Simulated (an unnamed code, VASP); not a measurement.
## NaMg3O4, level by level in two programs

```xyz
8
Lattice="4.3538 0.0000 0.0000 0.0000 4.3538 0.0000 0.0000 0.0000 4.3538" Properties=species:S:1:pos:R:3 pbc="T T T"
Mg    2.1769    2.1769    0.0000
Mg    2.1769    0.0000    2.1769
Mg    0.0000    2.1769    2.1769
Na    0.0000    0.0000    0.0000
O     0.0000    2.1769    0.0000
O     0.0000    0.0000    2.1769
O     2.1769    2.1769    2.1769
O     2.1769    0.0000    0.0000
```

The cell comes from a database or a generator and needn't be the stable form of this composition.

Single points on this cell with VASP 6.6.1 and the unnamed code. Each row is one pair of runs. Alike in all rows: spin: off; k mesh: 6 × 6 × 6; the unnamed code's potentials, cutoff: unnamed-code PAW, 420 eV.

```csv
level,smearing,"VASP's potentials, cutoff","gap on the k mesh at the Fermi level (eV), VASP","gap on the k mesh at the Fermi level (eV), the unnamed code","pressure (GPa), VASP","pressure (GPa), the unnamed code"
PBE,"gaussian, width 0.1 eV","VASP PAW PBE potentials, release 64 (Mg, Na, O), 500 eV",none,none,-2.4,-0.9
LDA,"gaussian, width 0.01 eV","VASP PAW LDA potentials, release 64 (Mg, Na, O), 500 eV",none,none,-12.0,-10.1
PBE,"gaussian, width 0.05 eV","VASP PAW PBE potentials, release 64 (Mg, Na_pv, O), 520 eV",?,none,?,-0.9
```

Q: Fill in what VASP gave in row 3.

A: gap on the k mesh at the Fermi level (eV): none; pressure (GPa): -1.4.

A gap of «none» marks a metal or a gap that the smearing closes.

Caveats: an odd number of electrons without spin polarisation forces a metal (some rows); a magnetic or distorted state may lie lower (some rows); the pressure holds a Pulay correction of +0.6 GPa for the finite cutoff (unnamed code); the pressure holds a Pulay correction of +0.8 GPa for the finite cutoff (unnamed code); the PAW data sets come from PBE, with cores solved anew for the run's functional, which leaves a small shift of forces and pressure (unnamed code).

The runs don't all hold the same shells in valence.

Wall times: PBE single point in the unnamed code (2 runs), 1.1 to 1.5 s each on 4 threads; LDA single point in the unnamed code, 1.5 s on 4 threads. They ran on various AMD EPYC, Arm Neoverse and Intel Xeon processors. The hosts were shared, so the times are rough. The unnamed code was a development build.
